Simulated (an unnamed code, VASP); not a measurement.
## SbSe2: VASP beside the unnamed code

Aim: how closely do two programs agree when they are given the same cell, functional and k mesh? The cell is invented: other elements were put on sites of a known structure type. It may not be a known or stable phase. The cell is taken from a series of VASP runs on this material, whose earlier steps may have relaxed, scaled or displaced it; both programs get it as it stands.

Program: the unnamed code. Level of theory: plane waves, with VASP 6.6.1 beside it; relaxation of cell and atoms at PBEsol. Results are calculated unless marked as measured.

## Step 1: Starting point

Symmetry: Fm-3m, No. 225, cubic system. Conventional cell: a = 6.794 Å, b = 6.794 Å, c = 6.794 Å, α = 90.00°, β = 90.00°, γ = 90.00°. Nearest to Sb lie 8 Se at 2.94 Å. Nearest to Se lie 4 Sb at 2.94 Å. Farther neighbours and most contacts between anions are not listed.

Structure file:

```cif
data_structure
_symmetry_space_group_name_H-M 'Fm-3m'
_symmetry_Int_Tables_number 225
_cell_length_a 6.7939
_cell_length_b 6.7939
_cell_length_c 6.7939
_cell_angle_alpha 90.000
_cell_angle_beta 90.000
_cell_angle_gamma 90.000
_cell_volume 313.58
loop_
_atom_site_label
_atom_site_type_symbol
_atom_site_symmetry_multiplicity
_atom_site_Wyckoff_symbol
_atom_site_fract_x
_atom_site_fract_y
_atom_site_fract_z
_atom_site_occupancy
Sb1 Sb 4 a 0.00000 0.00000 0.00000 1
Se1 Se 8 c 0.25000 0.75000 0.75000 1
```

## Step 2: unnamed code: relaxation of cell and atoms, PBEsol

The unnamed code runs on its default PAW (the set named soft_2) files.

The relaxed volume is the usual yardstick between codes: its relative difference is about their pressure difference at one cell divided by the bulk modulus.

input.yaml reads:

```yaml
crystal:
  lattice:
    - [0.0, 3.3969316442, 3.3969316442]
    - [3.3969316442, 0.0, 3.3969316442]
    - [3.3969316442, 3.3969316442, 0.0]
  atoms:
    - { symbol: Sb, position: [0.0, 0.0, 0.0] }
    - { symbol: Se, position: [0.25, 0.25, 0.25] }
    - { symbol: Se, position: [0.75, 0.75, 0.75] }
hamiltonian:
  xc: pbesol
  pseudopotentials: { kind: paw }
kpoints:
  mp_grid: { grid: [9, 9, 9] }
scf:
  occupations: { method: methfessel_paxton, width: 0.2 }
relax:
  f_tol: 0.01
  max_steps: 60
  cell: { stress_tol: 0.05 }
output:
  forces: true
  stress: true
```

Launch:

```bash
> dft run input.yaml --threads 4 --pin off --max-ram 9216MiB --backend cpu --events-out ev --progress --plain --runs-dir out
```

Numbers of over 12 decimals in the logs are rounded to 6 here.

Log:

```text
Engine: dft, aarch64-unknown-linux-gnu
Pseudopotentials: kind: paw
Pseudopotential: Sb, paw, valence charge 15, recommended cutoff 420 eV (normal), Sb.paw
Pseudopotential: Se, paw, valence charge 16, recommended cutoff 420 eV (normal), Se.paw
Functional definition: PBEsol
  exchange = pbesol_x
  correlation = pbesol_c
Crystal: 3 atoms, lattice volume = 78.395 Å³
Basis set: ecut = 420 eV, 1471 PW (Γ), exchange–correlation on 72×72×72 points (8 copies of the dense FFT grid, shifted against one another)
Bands: 29, of which v1, the nominal top of the filled ones, is band 24 counted from 1 (23 counted from 0)
Symmetry: 48 space group operations
Space group: Fm-3m (ITA 225), of the structure as read, at distance tolerance 4.3e-5 Å
k-points: 35 of 729
Non-local potential: Sb, projectors of the file, l = 0: 2, l = 1: 2, l = 2: 2, l = 3: 2
Non-local potential: Se, projectors of the file, l = 0: 2, l = 1: 2, l = 2: 3, l = 3: 1
PAW form: soft (Blöchl's): semilocal exchange-correlation on the pseudo side does not see the compensation charge
PAW frozen core: Sb, regenerated for the run's functional, and the local potential with it (the file was generated under x = pbe(κ = 0.804, μ = 0.219515), c = pbe(β = 0.066725))
PAW frozen core: Se, regenerated for the run's functional, and the local potential with it (the file was generated under x = pbe(κ = 0.804, μ = 0.219515), c = pbe(β = 0.066725))
PAW one-centre angular grid: Sb, 590 points (default); XC on 64 Gauss nodes
PAW one-centre angular grid: Se, 590 points (default); XC on 64 Gauss nodes
Initial density: superposition of atomic densities (neutral atoms: chi_scale 0, normalization atom), corrected by the library's trained network
Initial wavefunctions: pseudopotential atomic-orbital guess
Functional: x = pbesol(κ = 0.804, μ = 0.123457), c = pbesol(β = 0.046)
SCF iter   1: F=—  HF=-17256.193244 eV  |F-HF|=—  |Δ(HF+E_count)|=         —  Δρ=4.00e-3  dr2=1.58e-2  ethr=1.77e-3  ⟨swp⟩=6.2  Hψ=4217  notcnv=0
preconditioner: auto → LDOS  [metal: Δε(μ)=0.004 eV  Ē_g=9.705 eV  σ=0.200 eV  W_gap=0.02  n_scr=14 (ndim 8)  ℏωp=17.3 eV  f_vac=0.088  D(μ)=2.74/eV (n_scr^D=14)  β→1.0]
SCF iter   2: F=—  HF=-17256.189117 eV  |F-HF|=—  |Δ(HF+E_count)|=   4.13e-3  S|Δr|=    0.00e0  Δρ=8.52e-4  dr2=3.68e-4  ethr=3.36e-5  ⟨swp⟩=3.0  Hψ=2252  notcnv=0  defer=3
SCF iter   3: F=—  HF=-17256.189151 eV  |F-HF|=—  |Δ(HF+E_count)|=   3.44e-5  S|Δr|=    0.00e0  Δρ=4.13e-4  dr2=1.56e-4  ethr=7.82e-7  ⟨swp⟩=2.0  Hψ=1815  notcnv=0  defer=3
SCF iter   4: F=—  HF=-17256.189001 eV  |F-HF|=—  |Δ(HF+E_count)|=   1.50e-4  S|Δr|=    0.00e0  Δρ=1.61e-4  dr2=2.17e-5  ethr=3.32e-7  ⟨swp⟩=2.0  Hψ=1812  notcnv=0  defer=3
SCF iter   5: F=—  HF=-17256.188990 eV  |F-HF|=—  |Δ(HF+E_count)|=   1.14e-5  S|Δr|=    0.00e0  Δρ=4.01e-5  dr2=2.39e-6  ethr=4.63e-8  ⟨swp⟩=3.0  Hψ=1859  notcnv=0  defer=3
SCF iter   6: F=-17256.188988 eV  HF=-17256.188988 eV  |F-HF|=1.39e-8  |Δ(HF+E_count)|=   1.40e-6  S|Δr|=    0.00e0  Δρ=7.13e-6  dr2=3.91e-8  ethr=2.13e-10  ⟨swp⟩=3.1  Hψ=4358  notcnv=0
SCF 1 converged in 6 iterations: F = -17256.188988 eV  dr2 = 3.91e-8
  greatest PAW one-centre occupation: 1.000 electrons in one spin orbital (limit 2), on the Se atom at site 2 (counted from 0), in its partial waves of l = 2
relax step   1: F+E_penalty+E_count = -17256.18898811 eV  Δ(F+E_penalty+E_count) = +0.000e0 eV  max|allowed force component| = 1.311e-17 eV/Å  Δτ_max = 0.0000 Å  P = -0.050 GPa  Ω = 78.395 Å³  (6 SCF iters, dr2 threshold 1.00e-7 eV, accepted)
Initial density: handed on by an earlier stage of this run
Initial wavefunctions: pseudopotential atomic-orbital guess (no wavefunctions were taken with the density)
iter 1 solved again at ethr=4.33e-8 eV; its pass at ethr=3.10e-3 eV (dr2=2.04e-5 eV) is discarded
SCF iter   1: F=—  HF=-17256.188988 eV  |F-HF|=—  |Δ(HF+E_count)|=         —  Δρ=7.26e-6  dr2=4.07e-8  ethr=4.33e-8  ⟨swp⟩=3.1  Hψ=7097  notcnv=0
preconditioner: auto → LDOS  [metal: Δε(μ)=0.010 eV  Ē_g=9.717 eV  σ=0.200 eV  W_gap=0.04  n_scr=14 (ndim 8)  ℏωp=17.3 eV  f_vac=0.086  D(μ)=2.76/eV (n_scr^D=14)  β→1.0]
SCF iter   2: F=—  HF=-17256.188988 eV  |F-HF|=—  |Δ(HF+E_count)|=   2.66e-7  S|Δr|=    0.00e0  Δρ=2.91e-6  dr2=8.20e-9  ethr=8.66e-11  ⟨swp⟩=2.0  Hψ=1847  notcnv=0
SCF iter   3: F=—  HF=-17256.188988 eV  |F-HF|=—  |Δ(HF+E_count)|=   5.98e-9  S|Δr|=    0.00e0  Δρ=7.97e-7  dr2=4.72e-10  ethr=1.75e-11  ⟨swp⟩=2.0  Hψ=1842  notcnv=0
SCF iter   4: F=-17256.188988 eV  HF=-17256.188988 eV  |F-HF|=1.46e-11  |Δ(HF+E_count)|=  5.78e-10  S|Δr|=    0.00e0  Δρ=1.87e-7  dr2=1.99e-11  ethr=1.00e-12  ⟨swp⟩=4.6  Hψ=5148  notcnv=0
SCF 2 converged in 4 iterations: F = -17256.188988 eV  dr2 = 1.99e-11
relax step   2: F+E_penalty+E_count = -17256.18898814 eV  Δ(F+E_penalty+E_count) = -2.861e-8 eV  max|allowed force component| = 1.234e-17 eV/Å  Δτ_max = 0.0000 Å  P = -0.050 GPa  Ω = 78.395 Å³  stress off target by 4.99e-2 GPa  SCF on the basis re-selected at this cell (its energy is not comparable with the rows above)  (4 SCF iters)
basis re-selected at this cell: Δ(F+E_penalty+E_count) = -2.861e-8 eV, ΔP = -0.000 GPa vs the last step (what re-selecting the basis moved, of the pressure what is left beyond the Pulay correction that the steps carried, after the strain that the cell walked since its last selection, with what the two solves' SCF thresholds leave and, on support functions, any second-order correction that the steps lacked; it is no m [...]
SCF converged after 4 iterations
Stability not checked: this state was not tested for a lower state beside it, because cold or Methfessel-Paxton smearing, or corrected tetrahedra, fill the levels in a way that the test cannot read (fill_not_monotonic; see scf.lower_state_search)
Free energy (F): -17256.188988 eV
Harris-Foulkes:  -17256.188988 eV  (|F-HF|=1.46e-11)
Internal energy: -17256.184289 eV  (E = F + TS)
E sigma→0 (E₀):  -17256.187813 eV
Entropy (-TS):   -0.004700 eV (-1.567 meV/atom)
Fermi energy:    8.615868 eV
--- Per-component energies (eV) ---
  E_band       = -932.711027
  E_kinetic    = 442.436882
  E_local      = -6422.046752  (includes V_loc(G=0)·N_el)
  E_nonlocal   = -821.614175
  E_hartree    = 3108.123402
  E_xc         = -343.613745
  E_vxc        = -291.947369  (∫ρ·V_xc dr)
  E_paw        = -8233.720304  (= ΣΔE_a)
  E_vpaw       = -55.785226  (= ΣTr[D̂ρ^β])
  E_aug_tail   = -0.001146  (compensation charges beyond the density's cutoff)
  E_ewald      = -4988.097208
  E_core_change = 2.348758  (= ΣΔE_core)
  E_smearing   = -0.004700  (= −TS)
  E_closure    = 0.000000  (closes the sum)
  Σ components = -17256.188988   (vs F -17256.188988, Δ=0.00e0)
--- Forces (eV/Å), atoms counted from 1 ---
  atom   1  Sb    -0.00000000     0.00000000     0.00000000
  atom   2  Se     0.00000000    -0.00000000    -0.00000000
  atom   3  Se     0.00000000     0.00000000    -0.00000000
  max |Σ_I F_I| component: 3.70e-17 eV/Å
--- Stress (GPa, compression-positive) ---
       -0.049861      -0.000000       0.000000
        0.000000      -0.049861       0.000000
        0.000000      -0.000000      -0.049861
  P = ⅓ Tr σ = -0.0499 GPa (-0.499 kbar)
--- Relaxed structure (1 steps of the walk, 1 accepted, 1 SCFs on fresh bases) ---
  F+E_penalty+E_count = -17256.18898814 eV   max|allowed force component| = 1.234e-17 eV/Å   (the final SCF, on the basis selected at the relaxed cell)
  cell:  # Å, volume = 78.3954 Å³
    - [0.0, 3.3969316442, 3.3969316442]
    - [3.3969316442, 0.0, 3.3969316442]
    - [3.3969316442, 3.3969316442, 0.0]
  atoms:
    - { symbol: Sb, position: [0.0, 0.0, 0.0] }
    - { symbol: Se, position: [0.250000, 0.250000, 0.250000] }
    - { symbol: Se, position: [0.750000, 0.750000, 0.750000] }
```

Elapsed: 4.3 s, on 4 threads of Arm Neoverse N1, shared host; peak memory 0.43 GiB.

## Step 3: VASP: relaxation of cell and atoms, PBEsol

The same cell, functional, mesh and smearing now go to VASP, with its own data sets and cutoff.

Lines of VASP's logs that name or quote its potential files are left out.

INCAR reads:

```
SYSTEM = SbSe2
PREC = Accurate
ENCUT = 350
EDIFF = 1E-08
NELM = 120
ISMEAR = 1
SIGMA = 0.2
LREAL = .FALSE.
ALGO = Fast
GGA = PS
NBANDS = 14
LORBIT = 11
LWAVE = .FALSE.
LCHARG = .FALSE.
KPAR = 4
IBRION = 1
NSW = 30
ISIF = 3
EDIFFG = -0.002
POTIM = 0.4
```

POSCAR reads:

```
SbSe2
1.0
    0.0000000000      3.3969316442      3.3969316442
    3.3969316442      0.0000000000      3.3969316442
    3.3969316442      3.3969316442      0.0000000000
Sb Se
1 2
Direct
    0.0000000000      0.0000000000      0.0000000000
    0.2500000000      0.2500000000      0.2500000000
    0.7500000000      0.7500000000      0.7500000000
```

KPOINTS reads:

```
Automatic mesh
0
Gamma
9 9 9
0 0 0
```

Potentials, in the order of the species: Sb and Se (PBE family, release 64).

Launch:

```bash
> mpirun -np 4 vasp_std
```

Log:

```text
[banner, memory and clock lines left out]
running    4 mpi-ranks, on    1 nodes
 distrk:  each k-point on    1 cores,    4 groups
 distr:  one band on    1 cores,    1 groups

 POSCAR found type information on POSCAR SbSe
 POSCAR found :  2 types and       3 ions
|                                                                             |
|               ----> ADVICE to this user running VASP <----                  |
|                                                                             |
|     You enforced a specific xc type in the INCAR file but a different       |
|     [... a line on the potential file left out ...]
|     I HOPE YOU KNOW WHAT YOU ARE DOING!                                     |
|                                                                             |

 LDA part: xc-table for (Slater+PW92), standard interpolation
 POSCAR, INCAR and KPOINTS ok, starting setup
 FFT: planning ... GRIDC
 FFT: planning ... GRID_SOFT
 FFT: planning ... GRID
 WAVECAR not read
 entering main loop
       N       E                     dE             d eps       ncg     rms          rms(c)
DAV:   1     0.603572464329E+02    0.60357E+02   -0.47751E+03   980   0.678E+02
DAV:   2    -0.777863823795E+01   -0.68136E+02   -0.63449E+02  1288   0.145E+02
DAV:   3    -0.121489360754E+02   -0.43703E+01   -0.43136E+01  1148   0.403E+01
DAV:   4    -0.121871814780E+02   -0.38245E-01   -0.38232E-01  1214   0.448E+00
DAV:   5    -0.121875985142E+02   -0.41704E-03   -0.41702E-03  1214   0.480E-01    0.425E+00
RMM:   6    -0.119759264261E+02    0.21167E+00   -0.25868E-01   980   0.218E+00    0.252E+00
RMM:   7    -0.119701680111E+02    0.57584E-02   -0.67781E-02   980   0.118E+00    0.110E+00
RMM:   8    -0.119687602861E+02    0.14077E-02   -0.91820E-03   980   0.566E-01    0.988E-02
RMM:   9    -0.119682470947E+02    0.51319E-03   -0.16797E-03   981   0.253E-01    0.594E-02
RMM:  10    -0.119682783106E+02   -0.31216E-04   -0.21990E-04   980   0.110E-01    0.358E-02
RMM:  11    -0.119682781550E+02    0.15553E-06   -0.37073E-05   991   0.461E-02    0.732E-03
RMM:  12    -0.119682782187E+02   -0.63619E-07   -0.68278E-06   993   0.208E-02    0.275E-03
RMM:  13    -0.119682783678E+02   -0.14918E-06   -0.20293E-06   981   0.107E-02    0.138E-03
RMM:  14    -0.119682784284E+02   -0.60580E-07   -0.28625E-07  1001   0.418E-03    0.154E-03
RMM:  15    -0.119682784758E+02   -0.47391E-07   -0.11665E-07   968   0.234E-03    0.677E-04
RMM:  16    -0.119682784335E+02    0.42275E-07   -0.29611E-08   767   0.120E-03    0.234E-04
RMM:  17    -0.119682784339E+02   -0.32605E-09   -0.56681E-09   643   0.582E-04
   1 F= -.11968278E+02 E0= -.11966720E+02  d E =-.119683E+02
 BRION: g(F)=  0.253E-46 g(S)=  0.438E-04
 bond charge predicted
       N       E                     dE             d eps       ncg     rms          rms(c)
DAV:   1    -0.119683669753E+02   -0.88542E-04   -0.16519E-03  1244   0.223E-01    0.430E-02
RMM:   2    -0.119683133571E+02    0.53618E-04   -0.70941E-05   980   0.469E-02    0.202E-02
RMM:   3    -0.119682989642E+02    0.14393E-04   -0.36398E-05   980   0.335E-02    0.466E-03
RMM:   4    -0.119682984709E+02    0.49329E-06   -0.47826E-06   981   0.135E-02    0.453E-03
RMM:   5    -0.119682985141E+02   -0.43189E-07   -0.39032E-07   980   0.438E-03    0.919E-04
RMM:   6    -0.119682985079E+02    0.61476E-08   -0.13010E-07   981   0.221E-03    0.916E-04
RMM:   7    -0.119682984990E+02    0.88999E-08   -0.16384E-08   702   0.926E-04
   2 F= -.11968298E+02 E0= -.11966748E+02  d E =-.200652E-04
 BRION: g(F)=  0.188E-46 g(S)=  0.866E-06 retain N=  1 mean eig= 0.88
 eig:   0.877
 reached required accuracy - stopping structural energy minimisation
```

OUTCAR, selected parts (step 3):

```text
ion  position               nearest neighbor table
   1  0.000  0.000  0.000-   3 2.94   3 2.94   3 2.94   2 2.94   3 2.94   2 2.94   2 2.94   2 2.94

  LATTYP: Found a face centered cubic cell.
 ALAT       =     6.7938632884

 Subroutine GETGRP returns: Found 48 space group operations
 (whereof 48 operations were pure point group operations)

The static configuration has the point symmetry O_h .

 Found     35 irreducible k-points:

   k-points           NKPTS =     35   k-points in BZ     NKDIM =     35   number of bands    NBANDS=     14

   dimension x,y,z NGX =    30 NGY =   30 NGZ =   30
   dimension x,y,z NGXF=    60 NGYF=   60 NGZF=   60

   ENCUT  =  350.0 eV  25.72 Ry    5.07 a.u.   7.33  7.33  7.33*2*pi/ulx,y,z

   NELECT =      17.0000    total number of electrons

 k-points in reciprocal lattice and weights: Automatic mesh
   0.00000000  0.00000000  0.00000000       0.001
   0.11111111  0.00000000  0.00000000       0.011
   0.22222222  0.00000000  0.00000000       0.011
   0.33333333  0.00000000  0.00000000       0.011
   0.44444444  0.00000000  0.00000000       0.011
   0.11111111  0.11111111  0.00000000       0.008
   0.22222222  0.11111111  0.00000000       0.033
   0.33333333  0.11111111  0.00000000       0.033
   0.44444444  0.11111111  0.00000000       0.033
[...]
-0.33333333  0.44444444  0.11111111       0.033
  -0.33333333  0.44444444  0.22222222       0.033

 average (electrostatic) potential at core
       1 -88.2874       2 -53.3903       3 -53.3903

 E-fermi :   4.6225

 k-point     1 :       0.0000    0.0000    0.0000
  band No.  band energies     occupation
    ...
      5       1.6028      2.00000
      6       1.6028      2.00000
      7       2.3894      2.00000
      8       2.3894      2.00000
      9       2.3894      2.00000
     10       5.9952     -0.00000
     11       5.9952     -0.00000
     12       5.9952     -0.00000
     13      10.1153      0.00000
     14      10.1153      0.00000

 k-point     2 :       0.1111    0.0000    0.0000
  band No.  band energies     occupation
    ...
      5       1.4475      2.00000
      6       1.4475      2.00000
      7       2.4859      2.00000
      8       2.4859      2.00000
      9       3.2441      2.00000
     10       5.9754     -0.00000
     11       6.0648     -0.00000
     12       6.0648     -0.00000
     13      10.4404      0.00000
     14      10.4404      0.00000

 k-point     3 :       0.2222    0.0000    0.0000
  band No.  band energies     occupation
    ...
      5       1.1869      2.00000
      6       1.1869      2.00000
      7       2.5565      2.00000
      8       2.5565      2.00000
      9       4.3097      2.04943
     10       6.3311     -0.00000
     11       6.3758     -0.00000
     12       6.3758     -0.00000
     13      11.2525      0.00000
     14      11.2525      0.00000

  Total        0.0047362      0.0047362      0.0047362      0.0000000     -0.0000000      0.0000000
  in kB        0.0969209      0.0969209      0.0969209      0.0000000     -0.0000000      0.0000000
  external PRESSURE =       0.0969209 kB  Pullay stress =       0.0000000 kB

  energy-cutoff  :      350.00
  volume of cell :       78.29
      direct lattice vectors                 reciprocal lattice vectors
     0.000000000  3.395459045  3.395459045    -0.147255494  0.147255494  0.147255494
     3.395459045  0.000000000  3.395459045     0.147255494 -0.147255494  0.147255494
     3.395459045  3.395459045  0.000000000     0.147255494  0.147255494 -0.147255494

 POSITION                                       TOTAL-FORCE (eV/Angst)
 -----------------------------------------------------------------------------------
     -0.00000      0.00000     -0.00000         0.000000      0.000000      0.000000
      1.69773      1.69773      1.69773        -0.000000     -0.000000     -0.000000
      5.09319      5.09319      5.09319        -0.000000     -0.000000      0.000000
 -----------------------------------------------------------------------------------
    total drift:                               -0.000000      0.000000      0.000000

  FREE ENERGIE OF THE ION-ELECTRON SYSTEM (eV)
  ---------------------------------------------------
  free  energy   TOTEN  =       -11.9682984990 eV

  energy  without entropy=      -11.9636468587  energy(sigma->0) =      -11.96674795

 reached required accuracy - stopping structural energy minimisation

 total charge
# of ion       s       p       d       tot
------------------------------------------
    1        1.325   0.861   0.067   2.253
    2        1.502   2.204   0.030   3.736
    3        1.502   2.204   0.030   3.736
--------------------------------------------------
tot          4.330   5.269   0.126   9.726

[... 3 further parts left out ...]
```

CONTCAR:

```
SbSe2
   1.00000000000000
     0.0000000000000000    3.3954590445583639    3.3954590445583639
     3.3954590445583639    0.0000000000000000    3.3954590445583639
     3.3954590445583639    3.3954590445583639    0.0000000000000000
  Sb              Se
     1     2
Direct
     0.0000000000000000   -0.0000000000000000    0.0000000000000000
     0.2500000000000000    0.2500000000000000    0.2500000000000000
     0.7500000000000000    0.7500000000000000    0.7500000000000000
```

The run keeps the 48 symmetry operations of its start, so it cannot find a distortion of lower symmetry.

## Step 4: Comparison

Known differences besides the potentials themselves: both relaxations stop at a tolerance, which leaves soft axes loose, and VASP keeps its plane-wave basis; the data sets hold 47 valence electrons in the unnamed code (default PAW (the set named soft_2) files) and 17 in VASP; the cutoff is 420 eV in the unnamed code and 350 eV in VASP; the unnamed code makes its cores anew for this functional, VASP keeps those of its PBE data sets; VASP leaves aspherical gradient terms in its spheres out (LASPH is not set), the unnamed code keeps them; the unnamed code adds a Pulay correction to the stress that steers its cell, VASP none. Total energies have different zeros and are not compared.

Compared:

```tsv
quantity	unnamed code	VASP	difference
volume (Å³)	78.40	78.29	+0.13 %
edge a after relaxation, in the typed setting (Å)	4.804	4.802	+0.04 %
```

The walks stopped with -0.05 GPa left in the unnamed code and 0.01 GPa in VASP; each walk ends within a tolerance, so the volume difference is uncertain by about these residues over the bulk modulus, most in soft cells.

## Step 5: Outcome

| Item | Value |
| --- | --- |
| difference in volume (relaxation of cell and atoms, PBEsol) | 0.13 % |

In words: The difference in volume is 0.13 % (relaxation of cell and atoms, PBEsol), within the 1.2 % picked in this series as the mark of a large difference, as far as the stopping tolerances let one tell. How closely two codes agree says nothing of how well the functional describes the real material.

[Lines on the potential files, build, host, timing and source positions are cut from VASP's logs without a mark.]

[Logs are printed without paths, hosts, clocks, repeated set-up lines and the standing remarks that a program may print on its own settings, such as how far it seeks lower states.]

[Hosts, paths, dates, database ids (printed as entryN), source tags and the programs' standing remarks are cut or masked in the printed files.]
